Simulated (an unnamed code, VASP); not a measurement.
# MnCoGe: VASP beside the unnamed code, part 3 of 3

Aim: how closely do two programs agree when they are given the same cell, functional and k mesh? The two relaxations start from unlike cells of this crystal (the structure described is the unnamed code's start), so only their ends are compared.

VASP 6.6.1 and the unnamed code.

So far: Starting point; the unnamed code: relaxation of cell and atoms, BLYP with D3(BJ); VASP: relaxation of cell and atoms, BLYP with D3(BJ); Differences; the unnamed code: relaxation of cell and atoms, PBE with D3(BJ).

In doubt: warnings of the run leave room for a lower electronic state (step 8), so energies may not be the lowest and differences between runs may mislead.

**6. VASP: relaxation of cell and atoms, PBE with D3(BJ)**

Level of this step: PBE with D3(BJ), spin-polarised from a ferromagnetic start; plane waves and PAW (Mn_pv, Co, Ge_d) (VASP).

Its own start cell and the same functional, mesh and smearing now go to VASP, with its own data sets.

Input file INCAR:

```
SYSTEM = MnCoGe
PREC = Accurate
ENCUT = 600
EDIFF = 1E-07
NELM = 200
ISMEAR = 0
SIGMA = 0.1
LREAL = .FALSE.
ALGO = Normal
GGA = PE
IVDW = 12
NBANDS = 51
ISPIN = 2
MAGMOM = 2.53 2.53 0.45 0.45 -0.06 -0.06
LASPH = .TRUE.
LMAXMIX = 4
LORBIT = 11
LWAVE = .FALSE.
LCHARG = .FALSE.
ISIF = 3
IBRION = 2
NSW = 80
EDIFFG = -0.005
GGA_COMPAT = .FALSE.
NELMIN = 4
KPAR = 2
```

Input file POSCAR:

```
MnCoGe
1.0
    4.0427485893      0.0000000000      0.0000000000
   -2.0213742947      3.5011228151      0.0000000000
    0.0000000000      0.0000000000      5.0473372797
Mn Co Ge
2 2 2
Direct
    0.0000000000      0.0000000000      0.0000000000
    0.0000000000      0.0000000000      0.5000000000
    0.3333333333      0.6666666667      0.7500000000
    0.6666666667      0.3333333333      0.2500000000
    0.6666666667      0.3333333333      0.7500000000
    0.3333333333      0.6666666667      0.2500000000
```

Input file KPOINTS:

```
Automatic mesh
0
Gamma
9 9 6
0 0 0
```

PAW data sets: Mn_pv, Co and Ge_d (PBE family, release 64).

The run is started by

```
$ mpirun -np 2 vasp_std
```

Numbers of over 12 decimals in the logs are rounded to 6 here.

The log of the run:

```text
[banner, memory and clock lines left out]
running    2 mpi-ranks, on    1 nodes
[...]
LDA part: xc-table for (Slater+PW92), standard interpolation
 POSCAR, INCAR and KPOINTS ok, starting setup
[...]
entering main loop
       N       E                     dE             d eps       ncg     rms          rms(c)
DAV:   1     0.793843276746E+03    0.79384E+03   -0.35781E+04 12616   0.364E+03
DAV:   2     0.852326497800E+02   -0.70861E+03   -0.66853E+03  9792   0.747E+02
DAV:   3    -0.396203064546E+02   -0.12485E+03   -0.11767E+03  9854   0.232E+02
DAV:   4    -0.467076352216E+02   -0.70873E+01   -0.70222E+01 10923   0.613E+01
[...]
DAV:  18    -0.421578516000E+02   -0.10070E-05   -0.35862E-07  8349   0.669E-03    0.505E-03
DAV:  19    -0.421578519874E+02   -0.38738E-06   -0.17752E-07  6713   0.380E-03    0.139E-03
DAV:  20    -0.421578520517E+02   -0.64325E-07   -0.79445E-08  5344   0.188E-03
   1 F= -.44689191E+02 E0= -.44677029E+02  d E =-.446892E+02  mag=     6.0007
[...]
DAV:  10    -0.421610609765E+02   -0.89854E-07   -0.41678E-08  4998   0.169E-03
   2 F= -.44689188E+02 E0= -.44677100E+02  d E =0.280929E-05  mag=     6.0127
 trial-energy change:    0.000003  1 .order    0.000000   -0.000062    0.000062
 step:   0.4665(harm=  0.4995)  dis= 0.00000  next Energy=   -44.689205 (dE=-0.142E-04)
[...]
N       E                     dE             d eps       ncg     rms          rms(c)
DAV:   1    -0.421598912842E+02    0.11696E-02   -0.59860E-03 10615   0.847E-01    0.223E-01
DAV:   2    -0.421603788431E+02   -0.48756E-03   -0.35271E-03 11233   0.702E-01    0.430E-01
DAV:   3    -0.421598157143E+02    0.56313E-03   -0.27532E-03 11502   0.801E-01    0.234E-01
DAV:   4    -0.421593874577E+02    0.42826E-03   -0.71955E-04 10839   0.426E-01    0.441E-02
DAV:   5    -0.421593694796E+02    0.17978E-04   -0.63164E-05 11562   0.648E-02    0.203E-02
DAV:   6    -0.421593643239E+02    0.51557E-05   -0.97876E-06 11719   0.260E-02    0.750E-03
DAV:   7    -0.421593642590E+02    0.64872E-07   -0.14269E-06 11698   0.126E-02    0.353E-03
DAV:   8    -0.421593643042E+02   -0.45240E-07   -0.17530E-07  7236   0.384E-03
   3 F= -.44689205E+02 E0= -.44677078E+02  d E =-.139018E-04  mag=     6.0065
[...]
reached required accuracy - stopping structural energy minimisation
```

From OUTCAR (step 6):

```text
 Edisp (eV)   -2.52813

 Edisp (eV)   -2.52984

  Total      -0.01958    -0.01958    -0.01132     0.00000    -0.00000     0.00000
  in kB      -0.43875    -0.43875    -0.25363     0.00000    -0.00000     0.00000
  external pressure =       -0.38 kB  Pullay stress =        0.00 kB

 POSITION                                       TOTAL-FORCE (eV/Angst)
 -----------------------------------------------------------------------------------
     -0.00000      0.00000      0.00000         0.000000     -0.000000     -0.000000
      0.00000      0.00000      2.52413         0.000000     -0.000000     -0.000000
     -0.00000      2.33454      3.78619        -0.000000      0.000000      0.000000
      2.02177      1.16727      1.26206         0.000000     -0.000000     -0.000000
      2.02177      1.16727      3.78619         0.000000      0.000000      0.000000
     -0.00000      2.33454      1.26206        -0.000000     -0.000000      0.000000
 -----------------------------------------------------------------------------------
    total drift:                               -0.000000      0.000000      0.000000

  FREE ENERGIE OF THE ION-ELECTRON SYSTEM (eV)
  ---------------------------------------------------
  free  energy   TOTEN  =       -44.6892048806 eV

  energy  without entropy=      -44.6649517578  energy(sigma->0) =      -44.67707832

 magnetization (x)
# of ion       s       p       d       tot
------------------------------------------
    1        0.014   0.022   2.577   2.613
    2        0.014   0.022   2.577   2.613
    3       -0.016  -0.016   0.462   0.430
    4       -0.016  -0.016   0.462   0.430
    5       -0.011  -0.091   0.012  -0.089
    6       -0.011  -0.091   0.012  -0.089
--------------------------------------------------
tot         -0.026  -0.169   6.103   5.907

[... 2 parts as in an earlier step ...]

[... 2 further parts left out ...]
[key lines of the parts left out:]
E-fermi :  10.4125
```

**7. Differences**

What differs besides the data sets and the points named for the pairs above, as far as they apply: the data sets hold 92 valence electrons in the unnamed code (on its default PAW (the set named soft_2) files) and 72 in VASP. Total energies have different zeros and are not compared.

Both answers:

```
                                         quantity  unnamed  VASP  difference
                                      volume (Å³)   71.38  71.48     -0.15 %
edge a after relaxation, in the typed setting (Å)   4.041  4.043     -0.06 %
edge c after relaxation, in the typed setting (Å)   5.047  5.048     -0.03 %
                                total moment (μB)    5.93   6.01       -0.08
                               moment on Mn1 (μB)    2.53   2.61       -0.08
                               moment on Mn2 (μB)    2.53   2.61       -0.08
                               moment on Co3 (μB)    0.45   0.43       +0.02
                               moment on Co4 (μB)    0.45   0.43       +0.02
                               moment on Ge5 (μB)   -0.06  -0.09       +0.03
                               moment on Ge6 (μB)   -0.06  -0.09       +0.03
```

**8. The unnamed code: relaxation of cell and atoms, PBEsol**

The relaxed volume is the usual yardstick between codes: in a stiff, nearly cubic crystal its relative difference is about their pressure difference at one cell divided by the bulk modulus.

The two relaxations start from unlike cells of this crystal, so only their ends are compared.

Input file input.yaml:

```yaml
crystal:
  lattice:
    - [4.0911399262, 0.0, 0.0]
    - [-2.0455699631, 3.5430311065, 0.0]
    - [0.0, 0.0, 5.143882]
  atoms:
    - { symbol: Mn, position: [0.0, 0.0, 0.0], spin: 4.0 }
    - { symbol: Mn, position: [0.0, 0.0, 0.5], spin: -4.0 }
    - { symbol: Co, position: [0.33333333, 0.66666667, 0.75], spin: 3.0 }
    - { symbol: Co, position: [0.66666667, 0.33333333, 0.25], spin: -3.0 }
    - { symbol: Ge, position: [0.66666667, 0.33333333, 0.75] }
    - { symbol: Ge, position: [0.33333333, 0.66666667, 0.25] }
kpoints:
  mp_grid: { grid: [9, 9, 6] }
hamiltonian:
  xc: pbesol
scf:
  occupations: { method: gaussian, width: 0.1 }
output:
  forces: true
  stress: true
  eigenvalues: true
  populations: true
magnetization:
  spin_polarized: true
relax:
  adjacent_minimum: "off"
  f_tol: 0.005
  max_steps: 60
  cell: { stress_tol: 0.03 }
```

The run is started by

```
$ dft run input.yaml --threads 4 --pin off --max-ram 16384MiB --backend cpu --events-out ev --progress --plain --runs-dir out
```

The log of the run:

```text
[...]
Crystal: 6 atoms, lattice volume = 74.561 Å³
Basis set: ecut = 420 eV, 1421 PW (Γ), exchange–correlation on 60×60×72 points (8 copies of the dense FFT grid, shifted against one another)
Bands: 64, of which v1, the nominal top of the filled ones, is band 46 counted from 1 (45 counted from 0)
Symmetry: 6 space group operations
[...]
- { symbol: Ge, position: [0.333333, 0.666667, 0.250000] }
--- Löwdin populations: 6 sites ---
  site symbol       q [e]    m [muB]
     0     Mn     14.4324     2.8018
     1     Mn     14.4324    -2.8018
     2     Co     16.6491     0.0000
     3     Co     16.6491    -0.0000
     4     Ge     14.5869     0.0000
     5     Ge     14.5869    -0.0000
  spilling = 0.007209 (of n_electrons = 92.000000)
[key lines of the parts left out:]
SCF converged after 13 iterations
Magnetization: -0.0000 μB (46.0000 up, 46.0000 down)
Free energy (F): -26431.702170 eV
Fermi energy:    18.187002 eV
P = ⅓ Tr σ = -0.0066 GPa (-0.066 kbar)
```

Elapsed: 2.6 min, on 4 threads of Arm Neoverse V1, shared host; peak memory 0.82 GiB.

**9. VASP: relaxation of cell and atoms, PBEsol**

Its own start cell and the same functional, mesh and smearing now go to VASP, with its own data sets.

INCAR, as its differences from that of step 6:

```diff
@@ -9,7 +9,6 @@
 ALGO = Normal
-GGA = PE
-IVDW = 12
-NBANDS = 51
+GGA = PS
+NBANDS = 47
 ISPIN = 2
-MAGMOM = 2.53 2.53 0.45 0.45 -0.06 -0.06
+MAGMOM = 2.63 -2.63 0 -0 -0 0
 LASPH = .TRUE.
```

POSCAR, as its differences from that of step 6:

```diff
@@ -2,5 +2,5 @@
 1.0
-    4.0427485893      0.0000000000      0.0000000000
-   -2.0213742947      3.5011228151      0.0000000000
-    0.0000000000      0.0000000000      5.0473372797
+    4.0102486798      0.0000000000      0.0000000000
+   -2.0051243399      3.4729770719      0.0000000000
+    0.0000000000      0.0000000000      5.1071597290
 Mn Co Ge
```

KPOINTS is that of step 6.

The run is started by

```
$ mpirun -np 2 vasp_std
```

The log of the run:

```text
[banner, memory and clock lines left out]
running    2 mpi-ranks, on    1 nodes
[...]
[... a notice as in an earlier step ...]

 LDA part: xc-table for (Slater+PW92), standard interpolation
 POSCAR, INCAR and KPOINTS ok, starting setup
[...]
entering main loop
       N       E                     dE             d eps       ncg     rms          rms(c)
DAV:   1     0.808296504593E+03    0.80830E+03   -0.36964E+04 11567   0.400E+03
DAV:   2     0.823584914049E+02   -0.72594E+03   -0.69337E+03  9024   0.844E+02
DAV:   3    -0.443807999590E+02   -0.12674E+03   -0.12171E+03  9150   0.252E+02
DAV:   4    -0.518082300272E+02   -0.74274E+01   -0.73630E+01 10519   0.668E+01
[...]
DAV:  17    -0.460068797096E+02   -0.57162E-06   -0.45232E-06 11617   0.244E-02    0.842E-03
DAV:  18    -0.460068797734E+02   -0.63737E-07   -0.10895E-06 10513   0.776E-03    0.247E-03
DAV:  19    -0.460068796862E+02    0.87150E-07   -0.24331E-07  6162   0.361E-03
   1 F= -.46006880E+02 E0= -.45996596E+02  d E =-.460069E+02  mag=     0.0000
[...]
N       E                     dE             d eps       ncg     rms          rms(c)
DAV:   1    -0.460075151720E+02   -0.63540E-03   -0.86181E-03  9484   0.104E+00    0.230E-01
DAV:   2    -0.460081661804E+02   -0.65101E-03   -0.77557E-03 10852   0.876E-01    0.462E-01
DAV:   3    -0.460073468929E+02    0.81929E-03   -0.80175E-03 10823   0.954E-01    0.238E-01
DAV:   4    -0.460069069424E+02    0.43995E-03   -0.16229E-03 10022   0.473E-01    0.480E-02
DAV:   5    -0.460068866397E+02    0.20303E-04   -0.11796E-04 10454   0.868E-02    0.226E-02
DAV:   6    -0.460068781607E+02    0.84790E-05   -0.18397E-05 10156   0.382E-02    0.711E-03
DAV:   7    -0.460068774612E+02    0.69951E-06   -0.20090E-06 11085   0.142E-02    0.364E-03
DAV:   8    -0.460068773859E+02    0.75324E-07   -0.18798E-07  6481   0.417E-03
   2 F= -.46006877E+02 E0= -.45996587E+02  d E =0.230031E-05  mag=     0.0000
 trial-energy change:    0.000002  1 .order   -0.000006   -0.000024    0.000011
 step:   0.3440(harm=  0.6872)  dis= 0.00000  next Energy=   -46.006883 (dE=-0.374E-05)
 reached required accuracy - stopping structural energy minimisation
```

OUTCAR, selected parts (step 9):

```text
  Total       -0.0176961     -0.0176961     -0.0033820      0.0000000      0.0000000      0.0000000
  in kB       -0.3983097     -0.3983097     -0.0761225      0.0000000      0.0000000      0.0000000
  external PRESSURE =      -0.2909139 kB  Pullay stress =       0.0000000 kB

 POSITION                                       TOTAL-FORCE (eV/Angst)
 -----------------------------------------------------------------------------------
      4.01143      0.00000      0.00000        -0.000000      0.000000     -0.000000
      4.01143     -0.00000      2.55394        -0.000000      0.000000     -0.000000
     -0.00000      2.31600      3.83091         0.000000     -0.000000     -0.000000
      2.00571      1.15800      1.27697        -0.000000      0.000000      0.000000
      2.00571      1.15800      3.83091        -0.000000      0.000000      0.000000
     -0.00000      2.31600      1.27697         0.000000     -0.000000     -0.000000
 -----------------------------------------------------------------------------------
    total drift:                               -0.000000      0.000000     -0.000000

  FREE ENERGIE OF THE ION-ELECTRON SYSTEM (eV)
  ---------------------------------------------------
  free  energy   TOTEN  =       -46.0068773859 eV

  energy  without entropy=      -45.9862959072  energy(sigma->0) =      -45.99658665

 magnetization (x)
# of ion       s       p       d       tot
------------------------------------------
    1        0.024   0.036   2.638   2.698
    2       -0.024  -0.036  -2.638  -2.698
    3        0.000   0.000   0.000   0.000
    4        0.000   0.000   0.000   0.000
    5        0.000   0.000   0.000   0.000
    6        0.000   0.000   0.000   0.000
--------------------------------------------------
tot         -0.000   0.000   0.000   0.000

[... 1 part as in an earlier step ...]

[... 3 further parts left out ...]
[key lines of the parts left out:]
E-fermi :  10.3536
```

**10. Comparison**

What differs besides the data sets and the points named for the pairs above, as far as they apply: the data sets hold 92 valence electrons in the unnamed code (on its default PAW (the set named soft_2) files) and 72 in VASP. Total energies have different zeros and are not compared.

Compared:

```
                                         quantity  unnamed  VASP  difference
                                      volume (Å³)   71.07  71.18     -0.16 %
edge a after relaxation, in the typed setting (Å)   4.009  4.011     -0.05 %
edge c after relaxation, in the typed setting (Å)   5.105  5.108     -0.05 %
                               moment on Mn1 (μB)    2.63   2.70       -0.07
                               moment on Mn2 (μB)   -2.63  -2.70       +0.07
```

**11. Results**

| Property | Result |
| --- | --- |
| difference in volume (relaxation of cell and atoms, BLYP with D3(BJ)) | -0.20 % |
| difference in volume (relaxation of cell and atoms, PBE with D3(BJ)) | -0.15 % |
| difference in volume (relaxation of cell and atoms, PBEsol) | -0.16 % |

What this shows: The difference in volume is -0.20 % (relaxation of cell and atoms, BLYP with D3(BJ)), within the 1.2 % picked in this series as the mark of a large difference, as far as the stopping tolerances let one tell. The data sets hold unlike numbers of valence electrons (92 in the unnamed code and 72 in VASP), so part of the differences may come from the potentials. 1 further pair of this series is not shown here. How closely two codes agree says nothing of how well the functional describes the real material.

[Lines on the potential files, build, host, timing and source positions are cut from VASP's logs without a mark.]

[Logs are printed without paths, hosts, clocks, repeated set-up lines and the standing remarks that a program may print on its own settings, such as how far it seeks lower states.]

[Hosts, paths, dates, database ids (printed as entryN), source tags and the programs' standing remarks are cut or masked in the printed files.]

[VASP runs that did not converge can be left out without a line of their own.]
